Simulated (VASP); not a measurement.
# EuZn2Sb2 with optB86b-vdW + U: from relaxation to properties

What structure and properties does optB86b-vdW + U give EuZn2Sb2, and how near are they to the measured ones? The steps: relaxing cell and atoms (optB86b-vdW + U), density, ELF and potential (optB86b-vdW + U), bands along the symmetry lines (optB86b-vdW + U), total and projected DOS (optB86b-vdW + U) and vibrations at Γ (optB86b-vdW + U). The start is a computed cell from the Materials Project.

Calculated with VASP 6.6.1; optB86b-vdW, DFT+U (Eu f 7 eV), spin-polarised from a ferromagnetic start (one magnetic atom a cell); plane waves and PAW (Eu, Zn, Sb), in the first sound run; inputs show where later runs differ.

**What experiment says.**

For EuZn2Sb2, trigonal CaAl2Si2 type (flux-grown crystal, 173 K), “Properties of single crystalline AZn2Sb2 (A=Ca,Eu,Yb)” (2012, arxiv:1202.4004) gives, by single crystal x-ray diffraction: lattice constant a 4.4852 ± 0.0004 Å; lattice constant c 7.593 ± 0.001 Å.

## Step 1: The starting structure

Before any relaxation, the start is as follows. Symmetry: P-3m1, No. 164, trigonal system. Conventional cell: a = 4.511 Å, b = 4.511 Å, c = 7.523 Å, α = 90.00°, β = 90.00°, γ = 120.00°. Nearest to Eu lie 6 Sb at 3.29 Å. Nearest to Zn lie 4 Sb at 2.70 to 2.79 Å. Nearest to Sb lie 4 Zn at 2.70 to 2.79 Å and 3 Eu at 3.29 Å. Farther neighbours are not listed.

Coordinates:

```cif
data_structure
_symmetry_space_group_name_H-M 'P-3m1'
_symmetry_Int_Tables_number 164
_cell_length_a 4.5109
_cell_length_b 4.5109
_cell_length_c 7.5225
_cell_angle_alpha 90.000
_cell_angle_beta 90.000
_cell_angle_gamma 120.000
_cell_volume 132.56
loop_
_atom_site_label
_atom_site_type_symbol
_atom_site_symmetry_multiplicity
_atom_site_Wyckoff_symbol
_atom_site_fract_x
_atom_site_fract_y
_atom_site_fract_z
_atom_site_occupancy
Eu1 Eu 1 a 0.00000 0.00000 0.00000 1
Zn1 Zn 2 d 0.66667 0.33333 0.36150 1
Sb1 Sb 2 d 0.66667 0.33333 0.73257 1
```

## Step 2: Relaxing cell and atoms (optB86b-vdW + U)

Properties are meant for the cell that this level of theory prefers, so cell and atoms are relaxed first (ISIF = 3) until forces and stress are small; EDIFFG sets the threshold. optB86b-vdW pairs nonlocal correlation with a less repulsive exchange of B86b form. LUSE_VDW switches on a nonlocal correlation term for dispersion. A Hubbard U penalises fractional filling of the localised shell, which semilocal functionals favour.

Contents of INCAR:

```
SYSTEM = EuZn2Sb2
PREC = Accurate
ENCUT = 450
EDIFF = 1E-06
NELM = 150
ISMEAR = 1
SIGMA = 0.2
LREAL = .FALSE.
ALGO = Normal
GGA = MK
AGGAC = 0
LUSE_VDW = .TRUE.
PARAM1 = 0.1234
PARAM2 = 1
LASPH = .TRUE.
NBANDS = 34
ISPIN = 2
MAGMOM = 7 0 0 0 0
LDAU = .TRUE.
LDAUTYPE = 2
LDAUL = 3 -1 -1
LDAUU = 7 0 0
LDAUJ = 0 0 0
LDAUPRINT = 1
LMAXMIX = 6
AMIX = 0.2
BMIX = 1E-04
AMIX_MAG = 0.8
BMIX_MAG = 1E-04
LORBIT = 11
LWAVE = .FALSE.
LCHARG = .FALSE.
KPAR = 4
IBRION = 2
NSW = 60
ISIF = 3
EDIFFG = -0.01
```

Contents of POSCAR:

```
EuZn2Sb2
1.0
    4.5108652591      0.0000000000      0.0000000000
   -2.2554326296      3.9065239075      0.0000000000
    0.0000000000      0.0000000000      7.5225461500
Eu Zn Sb
1 2 2
Direct
    0.0000000000      0.0000000000      0.0000000000
    0.6666666700      0.3333333300      0.3615029900
    0.3333333300      0.6666666700      0.6384970100
    0.6666666700      0.3333333300      0.7325743300
    0.3333333300      0.6666666700      0.2674256700
```

Contents of KPOINTS:

```
Automatic mesh
0
Gamma
6 6 3
0 0 0
```

The projector-augmented-wave data sets are Eu, Zn and Sb (PBE family, release 64).

Launch:

```console
mpirun -np 4 vasp_std
```

The log of the run:

```text
[banner, memory and clock lines left out]
running    4 mpi-ranks, on    1 nodes
 distrk:  each k-point on    1 cores,    4 groups
 distr:  one band on    1 cores,    1 groups

 POSCAR found type information on POSCAR EuZnSb
 POSCAR found :  3 types and       5 ions
|                                                                             |
|               ----> ADVICE to this user running VASP <----                  |
|                                                                             |
|     You have switched on vdW-DFT.                                           |
|     This routine was written and supplied by Jiri Klimes. We recommend      |
|     that you carefully read and cite the following publications:            |
|       J. Klimes, D.R. Bowler, A. Michelides                                 |
|          J. Phys.: Cond Matt. 22 022201 (2010)                              |
|       J. Klimes, D.R. Bowler, A. Michelides                                 |
|          Phys. Rev. B. 83, 195131 (2011)                                    |
|     and references therein.                                                 |
|                                                                             |

|                                                                             |
|               ----> ADVICE to this user running VASP <----                  |
|                                                                             |
|     You enforced a specific xc type in the INCAR file but a different       |
|     [... a line on the potential file left out ...]
|     I HOPE YOU KNOW WHAT YOU ARE DOING!                                     |
|                                                                             |

 LDA part: xc-table for (Slater+PW92), standard interpolation
 POSCAR, INCAR and KPOINTS ok, starting setup
 FFT: planning ... GRIDC
 FFT: planning ... GRID_SOFT
 FFT: planning ... GRID
 WAVECAR not read
 entering main loop
       N       E                     dE             d eps       ncg     rms          rms(c)
DAV:   1     0.343535065125E+03    0.34354E+03   -0.19308E+04  2956   0.430E+03
DAV:   2     0.629157096368E+02   -0.28062E+03   -0.25114E+03  2942   0.423E+02
DAV:   3     0.141181808461E+01   -0.61504E+02   -0.60253E+02  3048   0.168E+02
DAV:   4    -0.381370422177E+01   -0.52255E+01   -0.52019E+01  4024   0.433E+01
DAV:   5    -0.415987135345E+01   -0.34617E+00   -0.34563E+00  4328   0.115E+01    0.332E+01
DAV:   6    -0.983587976634E+01   -0.56760E+01   -0.37745E+00  3820   0.255E+01    0.163E+01
DAV:   7    -0.988182887068E+01   -0.45949E-01   -0.18427E+00  3758   0.267E+01    0.113E+01
DAV:   8    -0.987149797696E+01    0.10331E-01   -0.41216E-01  4040   0.117E+01    0.938E+00
DAV:   9    -0.987670244665E+01   -0.52045E-02   -0.53673E-02  4040   0.150E+00    0.613E+00
DAV:  10    -0.988304898474E+01   -0.63465E-02   -0.37332E-02  3480   0.241E+00    0.393E+00
DAV:  11    -0.988490538876E+01   -0.18564E-02   -0.10830E-02  3888   0.194E+00    0.945E-01
DAV:  12    -0.988478736737E+01    0.11802E-03   -0.30012E-03  3960   0.865E-01    0.529E-01
DAV:  13    -0.988468548078E+01    0.10189E-03   -0.57109E-04  3672   0.171E-01    0.292E-01
DAV:  14    -0.988464810945E+01    0.37371E-04   -0.27229E-04  3408   0.101E-01    0.343E-01
DAV:  15    -0.988464347735E+01    0.46321E-05   -0.95226E-05  4056   0.163E-01    0.174E-01
DAV:  16    -0.988464849226E+01   -0.50149E-05   -0.35456E-05  3632   0.855E-02    0.611E-02
DAV:  17    -0.988464767199E+01    0.82027E-06   -0.10349E-05  3296   0.407E-02    0.473E-02
DAV:  18    -0.988464762836E+01    0.43631E-07   -0.22717E-06  2304   0.135E-02
   1 F= -.98846476E+01 E0= -.98860223E+01  d E =-.988465E+01  mag=     6.9946
 curvature:   0.00 expect dE= 0.000E+00 dE for cont linesearch  0.000E+00
 trial: gam= 0.00000 g(F)=  0.889E-03 g(S)=  0.198E-02 ort = 0.000E+00 (trialstep = 0.100E+01)
 search vector abs. value=  0.287E-02
 bond charge predicted
       N       E                     dE             d eps       ncg     rms          rms(c)
DAV:   1    -0.992488847743E+01   -0.40241E-01   -0.45774E-01  3558   0.146E+01    0.581E+00
DAV:   2    -0.989704073181E+01    0.27848E-01   -0.69096E-02  3508   0.643E+00    0.209E+00
DAV:   3    -0.988899887078E+01    0.80419E-02   -0.19470E-02  3550   0.353E+00    0.132E+00
DAV:   4    -0.988738139939E+01    0.16175E-02   -0.56264E-03  3736   0.124E+00    0.713E-01
DAV:   5    -0.988711876936E+01    0.26263E-03   -0.70346E-04  3704   0.272E-01    0.476E-01
DAV:   6    -0.988648392571E+01    0.63484E-03   -0.40744E-04  3924   0.249E-01    0.564E-01
DAV:   7    -0.988608899365E+01    0.39493E-03   -0.46722E-04  4078   0.352E-01    0.187E-01
DAV:   8    -0.988603891189E+01    0.50082E-04   -0.46102E-04  4056   0.356E-01    0.305E-01
DAV:   9    -0.988605543593E+01   -0.16524E-04   -0.65077E-05  3424   0.868E-02    0.138E-01
DAV:  10    -0.988605150931E+01    0.39266E-05   -0.24064E-05  3872   0.117E-01    0.137E-01
DAV:  11    -0.988605123837E+01    0.27094E-06   -0.64140E-06  3272   0.295E-02
   2 F= -.98860512E+01 E0= -.98874272E+01  d E =-.140361E-02  mag=     6.9941
[...]
3 F= -.98860530E+01 E0= -.98874289E+01  d E =-.140540E-02  mag=     6.9941
[...]
4 F= -.98860306E+01 E0= -.98874061E+01  d E =-.138302E-02  mag=     6.9942
[...]
5 F= -.98860422E+01 E0= -.98874177E+01  d E =-.139456E-02  mag=     6.9942
[...]
6 F= -.98860467E+01 E0= -.98874223E+01  d E =-.139902E-02  mag=     6.9942
[...]
7 F= -.98863560E+01 E0= -.98877325E+01  d E =-.309341E-03  mag=     6.9941
[...]
8 F= -.98866485E+01 E0= -.98880273E+01  d E =-.601839E-03  mag=     6.9939
 curvature:  -2.26 expect dE=-0.837E-04 dE for cont linesearch -0.659E-05
 ZBRENT: extrapolating
 opt :   4.3214  next Energy=    -9.886654 (dE=-0.607E-03)
 bond charge predicted
       N       E                     dE             d eps       ncg     rms          rms(c)
DAV:   1    -0.988672256181E+01   -0.73811E-04   -0.20973E-03  3478   0.120E+00    0.264E-01
DAV:   2    -0.988669378902E+01    0.28773E-04   -0.28529E-04  3552   0.304E-01    0.894E-02
DAV:   3    -0.988667455331E+01    0.19236E-04   -0.28635E-05  3846   0.128E-01    0.689E-02
DAV:   4    -0.988666225752E+01    0.12296E-04   -0.10305E-05  3222   0.727E-02    0.452E-02
DAV:   5    -0.988665919446E+01    0.30631E-05   -0.20653E-06  1836   0.235E-02    0.401E-02
DAV:   6    -0.988665356555E+01    0.56289E-05   -0.46642E-06  2982   0.582E-02    0.184E-02
DAV:   7    -0.988665207342E+01    0.14921E-05   -0.33099E-06  2176   0.387E-02    0.133E-02
DAV:   8    -0.988665196387E+01    0.10955E-06   -0.17164E-06  1616   0.210E-02
   9 F= -.98866520E+01 E0= -.98880310E+01  d E =-.605312E-03  mag=     6.9939
 curvature:  -1.91 expect dE=-0.555E-04 dE for cont linesearch -0.104E-09
 trial: gam= 0.06503 g(F)=  0.872E-05 g(S)=  0.204E-04 ort =-0.129E-06 (trialstep = 0.165E+01)
 search vector abs. value=  0.304E-04
 reached required accuracy - stopping structural energy minimisation
```

Elapsed: 18 min, on 4 MPI ranks of AMD EPYC 7R43, shared host; peak memory 2.5 GiB; 72 min of CPU time.

The logs omit lines about the potential files and the build; timing stands in the text.

(Continued in part 2 of 6.)

[Lines on the potential files, build, host, timing and source positions are cut from VASP's logs without a mark.]

[Logs are printed without paths, hosts, clocks, repeated set-up lines and the standing remarks that a program may print on its own settings, such as how far it seeks lower states.]

[Hosts, paths, dates, database ids (printed as entryN), source tags and the programs' standing remarks are cut or masked in the printed files.]

[A measured line is paired with the nearest computed mode of its activity, which favours agreement.]

[In band tables of VASP the shares of atoms and orbitals are scaled to a sum of 1 inside the atoms' spheres.]
